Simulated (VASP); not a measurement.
# LiGa (Fd-3m) in VASP: notebook

Runs on LiGa. Level: r2SCAN. Tasks: single point.

All numbers are computed with VASP 6.6.1; they aren't measurements. Logs are shortened: lines on timing, memory, paths and dates and some standing lists are left out, and cuts for length are marked.

## Step 1: The cell of the first run

It takes space group Fd-3m (No. 227, cubic). The conventional cell has a = 5.912 Å, b = 5.912 Å, c = 5.912 Å, α = 90.00°, β = 90.00°, γ = 90.00°. Within 3.4 Å of Li (site symmetry -43m) lie 10 Ga at 2.56 to 2.96 Å and 4 Li at 2.56 Å. Within 3.4 Å of Ga (site symmetry -43m) lie 4 Ga at 2.56 Å and 10 Li at 2.56 to 2.96 Å.

## Step 2: Single point, r2SCAN (12.91 Å³/atom)

File POSCAR:

```
LiGa
1.0
    0.0000000000      2.9558269098      2.9558269098
    2.9558269098      0.0000000000      2.9558269098
    2.9558269098      2.9558269098      0.0000000000
Li Ga
2 2
Direct
    0.0000000000      0.0000000000      0.0000000000
    0.2500000000      0.2500000000      0.2500000000
    0.5000000000      0.5000000000      0.5000000000
    0.7500000000      0.7500000000      0.7500000000
```

File INCAR.step1:

```
  ALGO = Normal
  EDIFF = 1E-4
  ENCUT = 520
  GGA = PE
  ISMEAR = 0
  LASPH = T
  LCHARG = F
  LREAL = F
  LWAVE = T
  NBANDS = 24
  NELM = 60
  PREC = Accurate
  SIGMA = 0.1
```

File INCAR.step2:

```
  ALGO = Normal
  EDIFF = 1E-6
  ENCUT = 520
  ISIF = 2
  ISMEAR = 0
  ISTART = 1
  LASPH = T
  LCHARG = T
  LELF = T
  LMIXTAU = T
  LREAL = F
  LVHAR = T
  LWAVE = F
  METAGGA = R2SCAN
  NBANDS = 24
  NELM = 60
  PREC = Accurate
  SIGMA = 0.1
```

File KPOINTS:

```
k-points
0
Gamma
  12 12 12
```

Potentials or basis: VASP PAW PBE potentials, release 64 (Li_sv, Ga_d).

On the command line:

```bash
> cat potpaw_PBE.64/Li_sv/POTCAR potpaw_PBE.64/Ga_d/POTCAR > POTCAR
> cp INCAR.step1 INCAR
> mpirun -np 1 vasp_std > vasp.out
> cp INCAR.step2 INCAR
> mpirun -np 1 vasp_std > vasp.out
```

OUTCAR:

```text
EDIFF = 1E-6
   ENCUT = 520
   ISIF = 2
   ISMEAR = 0
   ISTART = 1
   LASPH = T
   LREAL = F
   METAGGA = R2SCAN
   NELM = 60
   PREC = Accurate

 ion  position               nearest neighbor table
   1  0.000  0.000  0.000-   2 2.56   4 2.56   4 2.56   4 2.56   4 2.56   2 2.56   2 2.56   2 2.56

   2  0.250  0.250  0.250-   1 2.56   3 2.56   1 2.56   1 2.56   1 2.56   3 2.56   3 2.56   3 2.56

   3  0.500  0.500  0.500-   2 2.56   4 2.56   2 2.56   2 2.56   2 2.56   4 2.56   4 2.56   4 2.56

   4  0.750  0.750  0.750-   1 2.56   3 2.56   3 2.56   3 2.56   3 2.56   1 2.56   1 2.56   1 2.56

  LATTYP: Found a face centered cubic cell.
 ALAT       =     5.9116538196

  Lattice vectors:

 A1 = (   0.0000000000,   2.9558269098,   2.9558269098)
 A2 = (   2.9558269098,   0.0000000000,   2.9558269098)
 A3 = (   2.9558269098,   2.9558269098,   0.0000000000)

Analysis of symmetry for initial positions (statically):
=====================================================================
 Subroutine PRICEL returns:
 Original cell was already a primitive cell.

 Routine SETGRP: Setting up the symmetry group for a
 face centered cubic supercell.

 Subroutine GETGRP returns: Found 48 space group operations
 (whereof 24 operations were pure point group operations)
 out of a pool of 48 trial point group operations.

The static configuration has the point symmetry T_d .
 The point group associated with its full space group is O_h .

Analysis of symmetry for dynamics (positions and initial velocities):
=====================================================================
 Subroutine PRICEL returns:
 Original cell was already a primitive cell.

 Routine SETGRP: Setting up the symmetry group for a
 face centered cubic supercell.

 Subroutine GETGRP returns: Found 48 space group operations
 (whereof 24 operations were pure point group operations)
 out of a pool of 48 trial point group operations.

The dynamic configuration has the point symmetry T_d .
 The point group associated with its full space group is O_h .

 Subroutine INISYM returns: Found 48 space group operations
 (whereof 24 operations are pure point group operations),
 and found     1 'primitive' translations

----------------------------------------------------------------------------------------

                                     Primitive cell

[... 92 lines left out ...]
   ENCUT  =  520.0 eV  38.22 Ry    6.18 a.u.   7.77  7.77  7.77*2*pi/ulx,y,z
   NELM   =     60;   NELMIN=  2; NELMDL=  0     # of ELM steps
   EDIFF  = 0.1E-05   stopping-criterion for ELM
   LREAL  =      F    real-space projection
   EDIFFG = 0.1E-04   stopping-criterion for IOM
   NSW    =      0    number of steps for IOM
   IBRION =     -1    ionic relax: 0-MD 1-quasi-New 2-CG
   NFREE  =      0    steps in history (QN), initial steepest desc. (CG)
   ISIF   =      2    stress and relaxation
   ISYM   =      2    0-nonsym 1-usesym 2-fastsym
   POTIM  = 0.5000    time-step for ionic-motion
   TEBEG  =    0.0;   TEEND  =   0.0 temperature during run
   PSTRESS=    0.0 pullay stress
   NELECT =      32.0000    total number of electrons
   NUPDOWN=      -1.0000    fix difference up-down
   EMIN   =  10.00;   EMAX   =-10.00  energy-range for DOS
   EFERMI =   0.00;   METHOD = LEGACY
   ISMEAR =     0;   SIGMA  =   0.10  broadening in eV -4-tet -1-fermi 0-gaus
   EFERMI_NEDOS =   21; number of points for ismear=-14 and -15
   IALGO  =     38    algorithm
   IMIX   =      4    mixing-type and parameters
     AMIX     =   0.40;   BMIX     =  1.00
     AMIX_MAG =   1.60;   BMIX_MAG =  1.00
  volume/ion in A,a.u.               =      12.91        87.14
  Fermi-wavevector in a.u.,A,eV,Ry     =   1.395626  2.637351 26.501059  1.947773
  Thomas-Fermi vector in A             =   2.519060
   LORBIT       =      0    0 simple, 1 ext, 2 COOP (PROOUT), +10 PAW based schemes
   METAGGA = R2SCAN    functional components
   LHFCALC =     F    Hartree Fock is set to
   AEXX    =    0.0000 exact exchange contribution
   IVDW    =     0    specifies the selected vdW correction
   LEPSILON=     F    determine dielectric tensor
   LRPA    =     F    only Hartree local field effects (RPA)
 non-spin polarized calculation
 Gauss-broadening in eV      SIGMA  =   0.10
  energy-cutoff  :      520.00
  volume of cell :       51.65
 maximum number of plane-waves:      1411
   NGX = 15   NGY = 15   NGZ = 15

 number of electron      32.0000040 magnetization

 Free energy of the ion-electron system (eV)
  ---------------------------------------------------
  ext. energy  EPLUGINS =         0.00000000
  ---------------------------------------------------
  free energy    TOTEN  =       -29.00780394 eV

  energy without entropy =      -29.00609755  energy(sigma->0) =      -29.00695074

 E-fermi :   6.9699     XC(G=0): -11.6555

 val. band max:        6.6379236738   @ k =   0.0833   0.0000   0.0000
 cond. band min:       6.9878209304   @ k =   0.4167   0.4167   0.0000
 fundamental gap:      0.3498972567
 Fermi energy:         6.9698911193

 k-point     1 :       0.0000    0.0000    0.0000
  band No.  band energies     occupation
      1     -42.5467      2.00000
      2     -42.4677      2.00000
      3      -9.7366      2.00000
      4      -9.7366      2.00000
      5      -9.7366      2.00000
      6      -9.7126      2.00000
[... 637 lines left out ...]
     23      15.4533      0.00000
     24      18.7983      0.00000

 [... further k-points ...]

------------------------ aborting loop because EDIFF is reached ----------------------------------------

  FORCE on cell =-STRESS in cart. coord.  units (eV):
  Direction    XX          YY          ZZ          XY          YZ          ZX
  --------------------------------------------------------------------------------------
  -------------------------------------------------------------------------------------
  Total        2.6518815      2.6518815      2.6518815     -0.0000000      0.0000000      0.0000000
  in kB       82.2617031     82.2617031     82.2617031     -0.0000000      0.0000000      0.0000000
  external PRESSURE =      82.2617031 kB  Pullay stress =       0.0000000 kB

 VOLUME and BASIS-vectors are now :
 -----------------------------------------------------------------------------
  energy-cutoff  :      520.00
  volume of cell :       51.65
      direct lattice vectors                 reciprocal lattice vectors
     0.000000000  2.955826910  2.955826910    -0.169157402  0.169157402  0.169157402
     2.955826910  0.000000000  2.955826910     0.169157402 -0.169157402  0.169157402
     2.955826910  2.955826910  0.000000000     0.169157402  0.169157402 -0.169157402

 POSITION                                       TOTAL-FORCE (eV/Angst)
 -----------------------------------------------------------------------------------
      0.00000      0.00000      0.00000         0.000000      0.000000     -0.000000
      1.47791      1.47791      1.47791         0.000000      0.000000      0.000000
      2.95583      2.95583      2.95583        -0.000000     -0.000000      0.000000
      4.43374      4.43374      4.43374         0.000000      0.000000     -0.000000
 -----------------------------------------------------------------------------------
    total drift:                                0.000000     -0.000000      0.000000

  FREE ENERGIE OF THE ION-ELECTRON SYSTEM (eV)
  ---------------------------------------------------
  free  energy   TOTEN  =       -29.0078039410 eV

  energy  without entropy=      -29.0060975467  energy(sigma->0) =      -29.00695074
```

Run time: 9.2 min. Hardware: 1 thread of Oxide Virtual Turin-like, shared host; peak memory 0.2 GiB.

What came out:

| Quantity | Value |
| --- | --- |
| Free energy | -29.0078 eV |
| Band gap on the k mesh | zero (bands 16 and 17 overlap by 0.12 eV) |

Caveat: the cutoff is under 1.25 times the usual one of these potentials, so pressure, stress and relaxed cells hold a basis-set (Pulay) error; the PAW data sets were made with another functional, which shifts forces and pressure a little.

## Step 3: Single point, r2SCAN (13.35 Å³/atom)

This run uses another cell than the first one, of 13.35 Å³/atom.

File POSCAR:

```
LiGa
1.0
    0.0000000000      2.9890412282      2.9890412282
    2.9890412282      0.0000000000      2.9890412282
    2.9890412282      2.9890412282      0.0000000000
Li Ga
2 2
Direct
    0.0000000000      0.0000000000      0.0000000000
    0.2500000000      0.2500000000      0.2500000000
    0.5000000000      0.5000000000      0.5000000000
    0.7500000000      0.7500000000      0.7500000000
```

File INCAR.step1:

```
PREC     = Accurate       # precision mode
ENCUT    = 520            # plane-wave cutoff, eV
ISMEAR   = 0              # smearing method
SIGMA    = 0.1            # smearing width, eV
LREAL    = F              # projectors in reciprocal space
LASPH    = T              # aspherical terms in the spheres
NELM     = 80             # most SCF steps
NBANDS   = 24             # bands
GGA      = PE             # functional
ALGO     = Normal         # electronic algorithm
EDIFF    = 1E-4           # SCF threshold, eV
LWAVE    = T              # write WAVECAR
LCHARG   = F              # write CHGCAR
```

File INCAR.step2:

```
PREC     = Accurate       # precision mode
ENCUT    = 520            # plane-wave cutoff, eV
EDIFF    = 1E-6           # SCF threshold, eV
ISMEAR   = 0              # smearing method
SIGMA    = 0.1            # smearing width, eV
LREAL    = F              # projectors in reciprocal space
LASPH    = T              # aspherical terms in the spheres
NELM     = 80             # most SCF steps
ALGO     = Normal         # electronic algorithm
ISIF     = 2              # what is computed and relaxed
LWAVE    = F              # write WAVECAR
LCHARG   = T              # write CHGCAR
METAGGA  = R2SCAN         # meta-GGA
LMIXTAU  = T            
LELF     = T              # ELF
LVHAR    = T            
NBANDS   = 24             # bands
ISTART   = 1
```

File KPOINTS:

```
Automatic mesh
0
Gamma
  12 12 12
```

Potentials or basis: VASP PAW PBE potentials, release 64 (Li_sv, Ga_d).

On the command line:

```bash
> cat potpaw_PBE.64/Li_sv/POTCAR potpaw_PBE.64/Ga_d/POTCAR > POTCAR
> cp INCAR.step1 INCAR
> mpirun -np 1 vasp_std > vasp.out
> cp INCAR.step2 INCAR
> mpirun -np 1 vasp_std > vasp.out
```

OUTCAR:

```text
PREC = Accurate
   ENCUT = 520
   EDIFF = 1E-6
   ISMEAR = 0
   LREAL = F
   LASPH = T
   NELM = 80
   ISIF = 2
   METAGGA = R2SCAN
   ISTART = 1

 ion  position               nearest neighbor table
   1  0.000  0.000  0.000-   2 2.59   4 2.59   4 2.59   4 2.59   4 2.59   2 2.59   2 2.59   2 2.59

   2  0.250  0.250  0.250-   1 2.59   3 2.59   1 2.59   1 2.59   1 2.59   3 2.59   3 2.59   3 2.59

   3  0.500  0.500  0.500-   2 2.59   4 2.59   2 2.59   2 2.59   2 2.59   4 2.59   4 2.59   4 2.59

[... 852 lines left out ...]
  --------------------------------------------------------------------------------------
  -------------------------------------------------------------------------------------
  Total        1.9396415      1.9396415      1.9396415      0.0000000     -0.0000000      0.0000000
  in kB       58.1843698     58.1843698     58.1843698      0.0000000     -0.0000000      0.0000000
  external PRESSURE =      58.1843698 kB  Pullay stress =       0.0000000 kB

 VOLUME and BASIS-vectors are now :
 -----------------------------------------------------------------------------
  energy-cutoff  :      520.00
  volume of cell :       53.41
      direct lattice vectors                 reciprocal lattice vectors
     0.000000000  2.989041228  2.989041228    -0.167277719  0.167277719  0.167277719
     2.989041228  0.000000000  2.989041228     0.167277719 -0.167277719  0.167277719
     2.989041228  2.989041228  0.000000000     0.167277719  0.167277719 -0.167277719

 POSITION                                       TOTAL-FORCE (eV/Angst)
 -----------------------------------------------------------------------------------
      0.00000      0.00000      0.00000        -0.000000     -0.000000      0.000000
      1.49452      1.49452      1.49452        -0.000000     -0.000000      0.000000
      2.98904      2.98904      2.98904         0.000000      0.000000      0.000000
      4.48356      4.48356      4.48356        -0.000000     -0.000000     -0.000000
 -----------------------------------------------------------------------------------
    total drift:                                0.000000     -0.000000      0.000000

  FREE ENERGIE OF THE ION-ELECTRON SYSTEM (eV)
  ---------------------------------------------------
  free  energy   TOTEN  =       -29.0875783170 eV

  energy  without entropy=      -29.0858872516  energy(sigma->0) =      -29.08673278
```

Run time: 7.9 min. Hardware: 1 thread of Oxide Virtual Turin-like, shared host; peak memory 0.2 GiB.

What came out:

```
Free energy            : -29.0876 eV
Band gap on the k mesh : zero (bands 16 and 17 overlap by 0.16 eV)
```

Caveat: the cutoff is under 1.25 times the usual one of these potentials, so pressure, stress and relaxed cells hold a basis-set (Pulay) error; the PAW data sets were made with another functional, which shifts forces and pressure a little.
